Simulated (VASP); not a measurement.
# CuAs2 under changes of volume

One of the cells (18.774 Å³/atom); the others are scaled copies at fixed shape and fractional positions:

```
As Cu
1.0
    -2.14751    2.14751    3.05317
     2.14751   -2.14751    3.05317
     2.14751    2.14751   -3.05317
As Cu
2 1
Direct
  0.25000 0.75000 0.50000
  0.75000 0.25000 0.50000
  0.00000 0.00000 0.00000
```

The cell comes from a database or a generator and needn't be the stable form of this composition.

* Program: VASP 6.6.1
* Functional: PBE
* Potentials or basis: VASP PAW PBE potentials, release 64 (As, Cu)
* Cutoff: 520 eV
* k mesh: 9 × 9 × 9
* Occupations: fermi-dirac, width 0.05 eV
* Spin: no spin polarisation

```csv
volume (Å³/atom),energy over the lowest point (meV/atom),pressure (GPa)
17.302,24.44,7.0
17.670,?,?
18.038,2.75,2.4
18.774,0.00,-1.3
19.142,4.54,-2.8
19.510,12.49,-4.2
```

Question: What does the run at 17.670 Å³/atom give?

Answer: Energy over the lowest point 10.97 meV/atom; pressure 4.6 GPa.

Worked out: A Birch-Murnaghan fit of order 3 (a polynomial in V^(-2/3)) to the other rows has its minimum at 18.52 Å³/atom with B0 = V·E''(V) = 90 GPa and B' = 4.5 at fixed shape and positions, which overstates the stiffness. It gives 10.96 meV/atom at 17.670 Å³/atom, against the run's 10.97, and -dE/dV = 4.7 GPa, against 4.6.

Energies are extrapolated to zero smearing.

Time and hardware: 5 timed runs behind this (PBE equation of state; inputs of 3 atoms) needed 44 to 49 s of wall time each (median 48 s), on one MPI rank of Intel Xeon 6975P-C (Granite Rapids). Launch command: `mpirun -np 1 vasp_std > vasp.out`. The hosts were shared with other jobs, which can slow a run.
